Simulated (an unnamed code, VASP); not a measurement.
**Cross-check of VS between VASP and the unnamed code**

Wanted: the spread between two codes on one cell, functional and k mesh. The cell is taken from a series of VASP runs on this material, whose earlier steps may have relaxed, scaled or displaced it; both programs get it as it stands.

Method: plane waves, with VASP 6.6.1 beside it; relaxation of cell and atoms at PBEsol, in the unnamed code.

## Step 1: The structure

The structure is hexagonal, space group P6_3/mmc (No. 194). Conventional cell: a = 3.120 Å, b = 3.120 Å, c = 6.065 Å, α = 90.00°, β = 90.00°, γ = 120.00°. Nearest to V lie 6 S at 2.35 Å. Nearest to S lie 6 V at 2.35 Å. Farther neighbours and most contacts between anions are not listed.

## Step 2: VASP: relaxation of cell and atoms, PBEsol

The relaxed volume is the usual yardstick between codes: its relative difference is about their pressure difference at one cell divided by the bulk modulus.

Lines of VASP's logs that name or quote its potential files are left out.

INCAR reads:

```
SYSTEM = VS
PREC = Accurate
ENCUT = 520
EDIFF = 1E-07
NELM = 100
ISMEAR = 0
SIGMA = 0.05
LREAL = .FALSE.
ALGO = Normal
GGA = PS
NBANDS = 30
ISPIN = 2
MAGMOM = 2 2 0 0
LASPH = .TRUE.
LMAXMIX = 4
LORBIT = 11
LWAVE = .FALSE.
LCHARG = .FALSE.
KPAR = 4
IBRION = 2
NSW = 50
ISIF = 3
EDIFFG = -0.005
```

POSCAR reads:

```
VS
1.0
    3.1200916871      0.0000000000      0.0000000000
   -1.5600458435      2.7020786632      0.0000000000
    0.0000000000      0.0000000000      6.0654008038
V S
2 2
Direct
    0.0000000000      0.0000000000      0.5000000000
    0.0000000000      0.0000000000      0.0000000000
    0.6666666667      0.3333333333      0.7500000000
    0.3333333333      0.6666666667      0.2500000000
```

KPOINTS reads:

```
Automatic mesh
0
Gamma
16 16 8
0 0 0
```

PAW data sets: V_sv and S (PBE family, release 64).

On the command line:

```
$ mpirun -np 4 vasp_std
```

Numbers of over 12 decimals in the logs are rounded to 6 here.

Output:

```text
[banner, memory and clock lines left out]
running    4 mpi-ranks, on    1 nodes
 distrk:  each k-point on    1 cores,    4 groups
 distr:  one band on    1 cores,    1 groups

 POSCAR found type information on POSCAR V S
 POSCAR found :  2 types and       4 ions
|                                                                             |
|               ----> ADVICE to this user running VASP <----                  |
|                                                                             |
|     You enforced a specific xc type in the INCAR file but a different       |
|     [... a line on the potential file left out ...]
|     I HOPE YOU KNOW WHAT YOU ARE DOING!                                     |
|                                                                             |

 LDA part: xc-table for (Slater+PW92), standard interpolation
 POSCAR, INCAR and KPOINTS ok, starting setup
 FFT: planning ... GRIDC
 FFT: planning ... GRID_SOFT
 FFT: planning ... GRID
 WAVECAR not read
 entering main loop
       N       E                     dE             d eps       ncg     rms          rms(c)
DAV:   1     0.427533647987E+03    0.42753E+03   -0.20129E+04 18088   0.136E+03
DAV:   2    -0.111156869668E+02   -0.43865E+03   -0.42247E+03 18722   0.430E+02
DAV:   3    -0.343715916508E+02   -0.23256E+02   -0.22768E+02 20956   0.102E+02
DAV:   4    -0.348043333964E+02   -0.43274E+00   -0.43141E+00 21214   0.138E+01
DAV:   5    -0.348116457022E+02   -0.73123E-02   -0.73105E-02 21358   0.181E+00    0.362E+01
DAV:   6    -0.324827808645E+02    0.23289E+01   -0.22292E+01 20840   0.403E+01    0.103E+01
DAV:   7    -0.322878306894E+02    0.19495E+00   -0.61527E+00 19536   0.217E+01    0.110E+01
DAV:   8    -0.321709694798E+02    0.11686E+00   -0.51069E-01 20414   0.582E+00    0.231E+00
DAV:   9    -0.321738908343E+02   -0.29214E-02   -0.37998E-02 21044   0.129E+00    0.598E-01
DAV:  10    -0.321747613101E+02   -0.87048E-03   -0.62490E-03 20156   0.678E-01    0.482E-01
DAV:  11    -0.321747782946E+02   -0.16984E-04   -0.36626E-04 21762   0.122E-01    0.142E-01
DAV:  12    -0.321747785620E+02   -0.26743E-06   -0.17765E-04 20406   0.100E-01    0.244E-02
DAV:  13    -0.321747799777E+02   -0.14157E-05   -0.11301E-05 20752   0.269E-02    0.145E-02
DAV:  14    -0.321747796509E+02    0.32684E-06   -0.17865E-06 19506   0.705E-03    0.526E-03
DAV:  15    -0.321747793724E+02    0.27849E-06   -0.25524E-07 16882   0.397E-03    0.269E-03
DAV:  16    -0.321747793386E+02    0.33771E-07   -0.42945E-08 11538   0.161E-03
   1 F= -.32174779E+02 E0= -.32173215E+02  d E =-.321748E+02  mag=     0.0001
 curvature:   0.00 expect dE= 0.000E+00 dE for cont linesearch  0.000E+00
 trial: gam= 0.00000 g(F)=  0.227E-49 g(S)=  0.536E-06 ort = 0.000E+00 (trialstep = 0.100E+01)
 search vector abs. value=  0.536E-06
 reached required accuracy - stopping structural energy minimisation
```

OUTCAR, selected parts (step 2):

```text
ion  position               nearest neighbor table
   1  0.000  0.000  0.500-   3 2.35   4 2.35   3 2.35   4 2.35   3 2.35   4 2.35
   2  0.000  0.000  0.000-   3 2.35   4 2.35   3 2.35   4 2.35   3 2.35   4 2.35
   3  0.667  0.333  0.750-   1 2.35   2 2.35   1 2.35   2 2.35   1 2.35   2 2.35
   4  0.333  0.667  0.250-   1 2.35   2 2.35   1 2.35   2 2.35   1 2.35   2 2.35

  LATTYP: Found a hexagonal cell.
 ALAT       =     3.1200916871
 C/A-ratio  =     1.9439815916

 Subroutine GETGRP returns: Found 24 space group operations
 (whereof 12 operations were pure point group operations)

The static configuration has the point symmetry D_3d.
 The point group associated with its full space group is D_6h.

 Found    150 irreducible k-points:

   k-points           NKPTS =    150   k-points in BZ     NKDIM =    150   number of bands    NBANDS=     30

   dimension x,y,z NGX =    24 NGY =   24 NGZ =   48
   dimension x,y,z NGXF=    48 NGYF=   48 NGZF=   96

   ENCUT  =  520.0 eV  38.22 Ry    6.18 a.u.   5.80  5.80 11.28*2*pi/ulx,y,z

   NELECT =      38.0000    total number of electrons

 k-points in reciprocal lattice and weights: Automatic mesh
   0.00000000  0.00000000  0.00000000       0.000
   0.06250000  0.00000000  0.00000000       0.003
   0.12500000  0.00000000  0.00000000       0.003
   0.18750000  0.00000000  0.00000000       0.003
   0.25000000  0.00000000  0.00000000       0.003
   0.31250000  0.00000000  0.00000000       0.003
   0.37500000  0.00000000  0.00000000       0.003
   0.43750000  0.00000000  0.00000000       0.003
   0.50000000  0.00000000  0.00000000       0.001
[...]
0.37500000  0.25000000  0.50000000       0.003
   0.31250000  0.31250000  0.50000000       0.003

 average (electrostatic) potential at core
       1 -69.1719       2 -69.1719       3 -81.8141       4 -81.8141

 E-fermi :  11.4470

 spin component 1
 k-point     1 :       0.0000    0.0000    0.0000
  band No.  band energies     occupation
    ...
     17      10.0583      1.00000
     18      10.2800      1.00000
     19      10.2800      1.00000
     20      10.5299      1.00000
     21      10.5299      1.00000
     22      11.9892      0.00000
     23      11.9892      0.00000
     24      12.5707      0.00000
     25      15.3031      0.00000
     26      15.3031      0.00000
    ...

 k-point     2 :       0.0625    0.0000    0.0000
  band No.  band energies     occupation
    ...
     17       9.6351      1.00000
     18      10.3351      1.00000
     19      10.4535      1.00000
     20      10.8557      1.00000
     21      10.9709      1.00000
     22      11.9745      0.00000
     23      12.0189      0.00000
     24      12.5811      0.00000
     25      15.0152      0.00000
     26      15.2114      0.00000
    ...

 k-point     3 :       0.1250    0.0000    0.0000
  band No.  band energies     occupation
    ...
     16       8.9160      1.00000
     17       9.1109      1.00000
     18      10.4942      1.00000
     19      10.7278      1.00000
     20      11.1546      1.00000
     21      11.5366      0.00561
     22      11.9369      0.00000
     23      12.1950      0.00000
     24      12.6148      0.00000
     25      14.5316      0.00000
    ...

 k-point     4 :       0.1875    0.0000    0.0000
  band No.  band energies     occupation
    ...
     16       8.6913      1.00000
     17       8.8331      1.00000
     18      10.7342      1.00000
     19      10.7848      1.00000
     20      11.4018      0.89916
     21      11.8975      0.00000
     22      11.9916      0.00000
     23      12.5763      0.00000
     24      12.7452      0.00000
     25      14.0522      0.00000
    ...

 k-point     5 :       0.2500    0.0000    0.0000
  band No.  band energies     occupation
    ...
     15       6.8741      1.00000
     16       8.4144      1.00000
     17       8.8222      1.00000
     18      10.6375      1.00000
     19      10.9995      1.00000
     20      11.6920      0.00000
     21      11.9038      0.00000
     22      12.2742      0.00000
     23      12.6892      0.00000
     24      13.3415      0.00000
    ...

 k-point     6 :       0.3125    0.0000    0.0000
  band No.  band energies     occupation
    ...
     15       6.7103      1.00000
     16       8.2666      1.00000
     17       8.7398      1.00000
     18      10.3956      1.00000
     19      11.1871      1.00000
     20      12.0372      0.00000
     21      12.0684      0.00000
     22      12.4066      0.00000
     23      12.7542      0.00000
     24      13.5138      0.00000
    ...

  Total       -0.0046921     -0.0046921     -0.0006649     -0.0000000      0.0000000      0.0000000
  in kB       -0.1470126     -0.1470126     -0.0208324     -0.0000000      0.0000000      0.0000000
  external PRESSURE =      -0.1049526 kB  Pullay stress =       0.0000000 kB

  energy-cutoff  :      520.00
  volume of cell :       51.14
      direct lattice vectors                 reciprocal lattice vectors
     3.120091687  0.000000000  0.000000000     0.320503402  0.185042725  0.000000000
    -1.560045843  2.702078663  0.000000000     0.000000000  0.370085451  0.000000000
     0.000000000  0.000000000  6.065400804     0.000000000  0.000000000  0.164869566

 POSITION                                       TOTAL-FORCE (eV/Angst)
 -----------------------------------------------------------------------------------
      0.00000      0.00000      3.03270         0.000000      0.000000      0.000000
      0.00000      0.00000      0.00000         0.000000      0.000000      0.000000
      1.56005      0.90069      4.54905        -0.000000      0.000000     -0.000000
     -0.00000      1.80139      1.51635        -0.000000      0.000000      0.000000
 -----------------------------------------------------------------------------------
    total drift:                               -0.000000      0.000000      0.000000

  FREE ENERGIE OF THE ION-ELECTRON SYSTEM (eV)
  ---------------------------------------------------
  free  energy   TOTEN  =       -32.1747793386 eV

  energy  without entropy=      -32.1716511858  energy(sigma->0) =      -32.17321526

 reached required accuracy - stopping structural energy minimisation

 total charge
# of ion       s       p       d       tot
------------------------------------------
    1        2.217   6.220   3.271  11.708
    2        2.217   6.220   3.271  11.708
    3        1.307   2.424   0.000   3.732
    4        1.307   2.424   0.000   3.732
--------------------------------------------------
tot          7.048  17.289   6.543  30.880

 magnetization (x)
# of ion       s       p       d       tot
------------------------------------------
    1        0.000   0.000   0.000   0.000
    2        0.000   0.000   0.000   0.000
    3       -0.000  -0.000   0.000  -0.000
    4       -0.000  -0.000   0.000  -0.000
--------------------------------------------------
tot         -0.000  -0.000   0.000   0.000

[... 6 further parts left out ...]
```

CONTCAR:

```
VS
   1.00000000000000
     3.1200916871000000    0.0000000000000000    0.0000000000000000
    -1.5600458435000000    2.7020786632000000    0.0000000000000000
     0.0000000000000000    0.0000000000000000    6.0654008038000002
  V               S
     2     2
Direct
     0.0000000000000000    0.0000000000000000    0.5000000000000000
     0.0000000000000000    0.0000000000000000    0.0000000000000000
     0.6666666667000030    0.3333333332999970    0.7500000000000000
     0.3333333332999970    0.6666666667000030    0.2500000000000000
```

(Part 1 of 2 ends here.)

[Lines on the potential files, build, host, timing and source positions are cut from VASP's logs without a mark.]

[Logs are printed without paths, hosts, clocks, repeated set-up lines and the standing remarks that a program may print on its own settings, such as how far it seeks lower states.]

[Hosts, paths, dates, database ids (printed as entryN), source tags and the programs' standing remarks are cut or masked in the printed files.]
